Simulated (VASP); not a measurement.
A run of VASP 6.6.1:

File INCAR:

```
PREC = Accurate ; ENCUT = 520
EDIFF = 1E-7 ; ISMEAR = 0
SIGMA = 0.1 ; LREAL = F
LASPH = T ; NELM = 100
ALGO = Fast ; ISIF = 2
LWAVE = F ; LCHARG = F
GGA = PE ; NBANDS = 24
```

File KPOINTS:

```
regular mesh
0
Gamma
  15 15 15
```

Contents of POSCAR:

```
Zr2CN
1.0
    1.6455001745      0.9500299687      5.3766518449
   -1.6455001745      0.9500299687      5.3766518449
    0.0000000000     -1.9000599374      5.3766518449
Zr C N
2 1 1
Direct
    0.7491426225      0.7491426225      0.7491426225
    0.2508573775      0.2508573775      0.2508573775
    0.0000000000      0.0000000000      0.0000000000
    0.5000000000      0.5000000000      0.5000000000
```

Potentials or basis: VASP PAW PBE potentials, release 64 (Zr_sv, C, N).

Run with:

```console
$ cat potpaw_PBE.64/Zr_sv/POTCAR potpaw_PBE.64/C/POTCAR potpaw_PBE.64/N/POTCAR > POTCAR
$ mpirun -np 1 vasp_std > vasp.out
```

Hardware: 1 thread of Intel(R) Xeon(R) 6975P-C (Granite Rapids), on a shared host.

**Question.** Estimate the wall time of this run.

**Answer.** Run time: 27 min on 1 thread of Intel(R) Xeon(R) 6975P-C (Granite Rapids), with other jobs on the host, peak memory 0.56 GiB. Counts: scf iterations 29, k points 344.
